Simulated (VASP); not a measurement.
# SbAs (R3m) in VASP: notebook, part 2 of 2

VASP 6.6.1.

### Step 3. Single point, PBEsol

This run uses another cell than the first one, of 26.60 Å³/atom.

File INCAR:

```
SYSTEM = SbAs
ALGO = Normal
EDIFF = 1E-6
ENCUT = 520
GGA = PS
ISIF = 2
ISMEAR = 0
LASPH = .TRUE.
LCHARG = .FALSE.
LREAL = .FALSE.
LWAVE = .FALSE.
NBANDS = 12
NELM = 100
PREC = Accurate
SIGMA = 0.1
```

File KPOINTS:

```
k-points
0
G
  12 12 12
  0 0 0
```

File POSCAR:

```
SbAs
1.0
    2.0327141219      1.1735880455      3.7165943000
   -2.0327141219      1.1735880455      3.7165943000
    0.0000000000     -2.3471760909      3.7165943000
Sb As
1 1
Direct
    0.2290984100      0.2290984100      0.2290984100
    0.7708995900      0.7708995900      0.7708995900
```

Potentials or basis: VASP PAW PBE potentials, release 64 (Sb, As).

On the command line:

```console
$ cat potpaw_PBE.64/Sb/POTCAR potpaw_PBE.64/As/POTCAR > POTCAR
$ mpirun -np 1 vasp_std > vasp.out
```

OUTCAR:

```text
SYSTEM = SbAs
   EDIFF = 1E-6
   ENCUT = 520
   GGA = PS
   ISIF = 2
   ISMEAR = 0
   LASPH = .TRUE.
   LREAL = .FALSE.
   NELM = 100
   PREC = Accurate

 ion  position               nearest neighbor table
   1  0.229  0.229  0.229-   2 2.73   2 2.73   2 2.73   2 3.30   2 3.30   2 3.30
   2  0.771  0.771  0.771-   1 2.73   1 2.73   1 2.73   1 3.30   1 3.30   1 3.30

  LATTYP: Found a trigonal (rhomboedric) cell.
 ALAT       =     4.3957148216
 COS(alpha) =     0.5723154261

  Lattice vectors:

 A1 = (   2.0327141219,   1.1735880455,   3.7165943000)
 A2 = (  -2.0327141219,   1.1735880455,   3.7165943000)
 A3 = (   0.0000000000,  -2.3471760909,   3.7165943000)

Analysis of symmetry for initial positions (statically):
=====================================================================
 Subroutine PRICEL returns:
 Original cell was already a primitive cell.

 Routine SETGRP: Setting up the symmetry group for a
 trigonal (rhombohedral) supercell.

 Subroutine GETGRP returns: Found  6 space group operations
 (whereof  6 operations were pure point group operations)
 out of a pool of 12 trial point group operations.

The static configuration has the point symmetry C_3v.

Analysis of symmetry for dynamics (positions and initial velocities):
=====================================================================
 Subroutine PRICEL returns:
 Original cell was already a primitive cell.

 Routine SETGRP: Setting up the symmetry group for a
 trigonal (rhombohedral) supercell.

 Subroutine GETGRP returns: Found  6 space group operations
 (whereof  6 operations were pure point group operations)
 out of a pool of 12 trial point group operations.

The dynamic configuration has the point symmetry C_3v.

 Subroutine INISYM returns: Found  6 space group operations
 (whereof  6 operations are pure point group operations),
 and found     1 'primitive' translations

----------------------------------------------------------------------------------------

                                     Primitive cell

  volume of cell :      53.1972

  direct lattice vectors                    reciprocal lattice vectors
     2.032714122  1.173588046  3.716594300     0.245976547  0.142014625  0.089687845
    -2.032714122  1.173588046  3.716594300    -0.245976547  0.142014625  0.089687845
     0.000000000 -2.347176091  3.716594300     0.000000000 -0.284029251  0.089687845

  length of vectors
     4.395714822  4.395714822  4.395714822     0.297853193  0.297853193  0.297853193

  position of ions in fractional coordinates (direct lattice)
     0.229098410  0.229098410  0.229098410
     0.770899590  0.770899590  0.770899590

  ion indices of the primitive-cell ions
   primitive index   ion index
                 1           1
                 2           2

----------------------------------------------------------------------------------------

 KPOINTS: k-points

Automatic generation of k-mesh.
 Grid dimensions read from file:
 generate k-points for:   12   12   12

 Generating k-lattice:

  Cartesian coordinates                     Fractional coordinates (reciprocal lattice)
     0.020498046  0.011834552  0.007473987     0.083333333  0.000000000  0.000000000
[... 42 lines left out ...]
   number of dos      NEDOS =    301   number of ions     NIONS =      2
   total plane-waves  NPLWV =  46656
   dimension x,y,z NGX =    36 NGY =   36 NGZ =   36
   dimension x,y,z NGXF=    72 NGYF=   72 NGZF=   72
   ions per type =               1   1
   NGX,Y,Z   is equivalent  to a cutoff of  13.62, 13.62, 13.62 a.u.
   NGXF,Y,Z  is equivalent  to a cutoff of  27.23, 27.23, 27.23 a.u.
 SYSTEM =  SbAs
   PREC   = accura    normal or accurate (medium, high low for compatibility)
   ISTART =      0    job   : 0-new  1-cont  2-samecut
   ICHARG =      2    charge: 1-file 2-atom 10-const
   ISPIN  =      1    spin polarized calculation?
   LNONCOLLINEAR =      F non collinear calculations
   LSORBIT =      F    spin-orbit coupling
   LASPH  =      T    aspherical Exc in radial PAW
   ENCUT  =  520.0 eV  38.22 Ry    6.18 a.u.   8.17  8.17  8.17*2*pi/ulx,y,z
   NELM   =    100;   NELMIN=  2; NELMDL= -5     # of ELM steps
   EDIFF  = 0.1E-05   stopping-criterion for ELM
   LREAL  =      F    real-space projection
   EDIFFG = 0.1E-04   stopping-criterion for IOM
   NSW    =      0    number of steps for IOM
   IBRION =     -1    ionic relax: 0-MD 1-quasi-New 2-CG
   NFREE  =      0    steps in history (QN), initial steepest desc. (CG)
   ISIF   =      2    stress and relaxation
   ISYM   =      2    0-nonsym 1-usesym 2-fastsym
   POTIM  = 0.5000    time-step for ionic-motion
   TEBEG  =    0.0;   TEEND  =   0.0 temperature during run
   PSTRESS=    0.0 pullay stress
   NELECT =      10.0000    total number of electrons
   NUPDOWN=      -1.0000    fix difference up-down
   EMIN   =  10.00;   EMAX   =-10.00  energy-range for DOS
   EFERMI =   0.00;   METHOD = LEGACY
   ISMEAR =     0;   SIGMA  =   0.10  broadening in eV -4-tet -1-fermi 0-gaus
   EFERMI_NEDOS =   21; number of points for ismear=-14 and -15
   IALGO  =     38    algorithm
   IMIX   =      4    mixing-type and parameters
     AMIX     =   0.40;   BMIX     =  1.00
     AMIX_MAG =   1.60;   BMIX_MAG =  1.00
  volume/ion in A,a.u.               =      26.60       179.50
  Fermi-wavevector in a.u.,A,eV,Ry     =   0.937804  1.772192 11.966000  0.879476
  Thomas-Fermi vector in A             =   2.064952
   LORBIT       =      0    0 simple, 1 ext, 2 COOP (PROOUT), +10 PAW based schemes
   GGA     = PS    functional components
   LHFCALC =     F    Hartree Fock is set to
   AEXX    =    0.0000 exact exchange contribution
   IVDW    =     0    specifies the selected vdW correction
   LEPSILON=     F    determine dielectric tensor
   LRPA    =     F    only Hartree local field effects (RPA)
 non-spin polarized calculation
 Gauss-broadening in eV      SIGMA  =   0.10
  energy-cutoff  :      520.00
  volume of cell :       53.20
 maximum number of plane-waves:      1452
 NGX is ok and might be reduce to    36
   NGX = 17   NGY = 17   NGZ = 17

 number of electron      10.0000000 magnetization

 Free energy of the ion-electron system (eV)
  ---------------------------------------------------
  ext. energy  EPLUGINS =         0.00000000
  ---------------------------------------------------
  free energy    TOTEN  =        -9.66036200 eV

  energy without entropy =       -9.65923587  energy(sigma->0) =       -9.65979893

 E-fermi :   6.0040     XC(G=0):  -9.7314

 val. band max:        5.9586337906   @ k =   0.3333   0.1667   0.1667
 cond. band min:       6.0103675208   @ k =   0.4167   0.2500   0.2500
 fundamental gap:      0.0517337302
 Fermi energy:         6.0040185835

 k-point     1 :       0.0000    0.0000    0.0000
  band No.  band energies     occupation
      1      -7.5670      2.00000
      2       0.5167      2.00000
      3       3.7848      2.00000
      4       4.2296      2.00000
      5       4.2296      2.00000
      6       7.8673      0.00000
      7       8.8676      0.00000
      8       8.8676      0.00000
      9      12.0297      0.00000
     10      12.0297      0.00000
     11      12.2460      0.00000
     12      13.5214      0.00000
[... 331 lines left out ...]
 k-point    24 :      -0.4167    0.1667   -0.0000
  band No.  band energies     occupation
      1      -5.2348      2.00000
      2      -3.6773      2.00000
      3       2.0369      2.00000
      4       3.4070      2.00000
      5       4.3745      2.00000
      6       6.9145      0.00000
      7       7.4476      0.00000
      8       9.2500      0.00000
      9      12.9669      0.00000
     10      13.9101      0.00000
     11      14.6753      0.00000
     12      16.4660      0.00000

 [... further k-points ...]

------------------------ aborting loop because EDIFF is reached ----------------------------------------

  FORCE on cell =-STRESS in cart. coord.  units (eV):
  Direction    XX          YY          ZZ          XY          YZ          ZX
  --------------------------------------------------------------------------------------
  -------------------------------------------------------------------------------------
  Total       -0.3908062     -0.3908062     -0.6740321      0.0000000     -0.0000000      0.0000000
  in kB      -11.7701940    -11.7701940    -20.3003163      0.0000000     -0.0000000      0.0000000
  external PRESSURE =     -14.6135681 kB  Pullay stress =       0.0000000 kB

 VOLUME and BASIS-vectors are now :
 -----------------------------------------------------------------------------
  energy-cutoff  :      520.00
  volume of cell :       53.20
      direct lattice vectors                 reciprocal lattice vectors
     2.032714122  1.173588046  3.716594300     0.245976547  0.142014625  0.089687845
    -2.032714122  1.173588046  3.716594300    -0.245976547  0.142014625  0.089687845
     0.000000000 -2.347176091  3.716594300     0.000000000 -0.284029251  0.089687845

 POSITION                                       TOTAL-FORCE (eV/Angst)
 -----------------------------------------------------------------------------------
      0.00000      0.00000      2.55440         0.000000      0.000000      0.165813
      0.00000      0.00000      8.59536         0.000000     -0.000000     -0.165813
 -----------------------------------------------------------------------------------
    total drift:                                0.000000     -0.000000      0.000198

  FREE ENERGIE OF THE ION-ELECTRON SYSTEM (eV)
  ---------------------------------------------------
  free  energy   TOTEN  =        -9.6603619975 eV

  energy  without entropy=       -9.6592358663  energy(sigma->0) =       -9.65979893
```

Wall time 1.9 min (1 thread of Intel Xeon 6975P-C (Granite Rapids), shared host); peak memory 0.29 GiB.

Results:

* Free energy: -9.6604 eV
* Pressure: -1.5 GPa
* Largest force: 0.166 eV/Å
* Band gap on the k mesh: zero (bands 5 and 6 overlap by 0.16 eV)

Forces in eV/Å, atoms in the order of the input:
```
Sb   0.000  0.000  0.166
As   0.000  0.000 -0.166
```

Stress tensor (GPa, compression positive):
```
-1.18  0.00  0.00
 0.00 -1.18  0.00
 0.00  0.00 -2.03
```

Caveat: semilocal functionals underestimate gaps, and a narrow one can read as zero; the PAW data sets were made with another functional, which shifts forces and pressure a little; spin-orbit coupling is left out, which moves the levels of the heavy elements.

### Step 4. Single point, PBEsol (strained and its atoms moved)

File INCAR:

```
SYSTEM = SbAs
ALGO = Normal
EDIFF = 1E-7
ENCUT = 520
GGA = PS
ISIF = 2
ISMEAR = 0
LASPH = .True.
LCHARG = .True.
LELF = .True.
LREAL = .False.
LVHAR = .True.
LWAVE = .False.
NBANDS = 12
NELM = 100
PREC = Accurate
SIGMA = 0.1
```

File KPOINTS:

```
k-points
0
Gamma
  12 12 12
  0 0 0
```

File POSCAR:

```
SbAs
1.0
    2.0124682892      1.1618991085      3.6238281063
   -2.0124682892      1.1618991085      3.6238281063
    0.0000000000     -2.3237982170      3.6238281063
Sb As
1 1
Direct
    0.2237171393      0.2237171393      0.2237171393
    0.7762808607      0.7762808607      0.7762808607
```

On the command line:

```console
$ cat potpaw_PBE.64/Sb/POTCAR potpaw_PBE.64/As/POTCAR > POTCAR
$ mpirun -np 1 vasp_std > vasp.out
```

Wall time 84 s (1 thread of Intel Xeon 6975P-C (Granite Rapids), shared host); peak memory 0.26 GiB.

The run converged. Its results:

```
Free energy            : -9.5596 eV
Pressure               : 4.0 GPa
Largest force          : 1.337 eV/Å
Band gap on the k mesh : zero (bands 5 and 6 overlap by 0.06 eV)
```

Forces on the atoms (eV/Å):
```
Sb   0.000  0.000  1.337
As   0.000  0.000 -1.337
```

Stress tensor (GPa, compression positive):
```
4.43 0.00 0.00
0.00 4.43 0.00
0.00 0.00 3.10
```

Levels at points of the mesh, in eV from the Fermi level:
```csv
k point,band 1,band 2,band 3,band 4,band 5,band 6,band 7,band 8,band 9,band 10
"(0.00, 0.00, 0.00)",-14.13,-5.13,-2.17,-2.17,-1.99,1.34,2.77,2.77,6.10,6.10
"(0.50, 0.00, 0.00)",-11.86,-10.13,-2.87,-2.47,-0.54,-0.08,0.85,1.50,7.84,8.86
"(0.50, 0.50, 0.00)",-11.71,-8.93,-5.45,-4.12,-3.76,1.06,5.47,6.55,7.17,9.69
"(0.50, 0.50, 0.50)",-12.98,-8.94,-1.95,-1.95,-1.05,0.71,0.71,1.87,6.98,9.47
```

Caveat: the cell differs from its parent crystal (strained and its atoms moved); the cell stands under pressure; semilocal functionals underestimate gaps, and a narrow one can read as zero; the PAW data sets were made with another functional, which shifts forces and pressure a little; spin-orbit coupling is left out, which moves the levels of the heavy elements.

### Step 5. Summary

| potentials or basis | cell | cutoff (eV) | gap on the mesh (eV) | pressure (GPa) | largest force (eV/Å) |
| --- | --- | --- | --- | --- | --- |
| VASP PAW PBE potentials, release 64 (Sb_d_GW, As_d) | a = 4.218 Å, angles 57.5°, 2 atoms, atomic positions A | 510 | none | 0.0 | - |
| VASP PAW PBE potentials, release 64 (Sb, As) | a = 4.396 Å, angles 55.1°, 2 atoms, atomic positions B | 520 | none | -1.5 | 0.17 |
| VASP PAW PBE potentials, release 64 (Sb, As) | a = 4.305 Å, angles 55.7°, 2 atoms, atomic positions C | 520 | none | 4.0 | 1.34 |

Alike in all rows: task single point; level PBEsol; no spin polarisation; k mesh 12 × 12 × 12; smearing gaussian 0.1 eV.

Caveats: semilocal functionals underestimate gaps, and a narrow one can read as zero; the PAW data sets were made with another functional, which shifts forces and pressure a little; spin-orbit coupling is left out, which moves the levels of the heavy elements; the cell stands under pressure (at least some runs).

Absolute energies hang on the potentials; compare differences alone.

The gap in the log of VASP goes by the Fermi energy; the results here count the filled bands.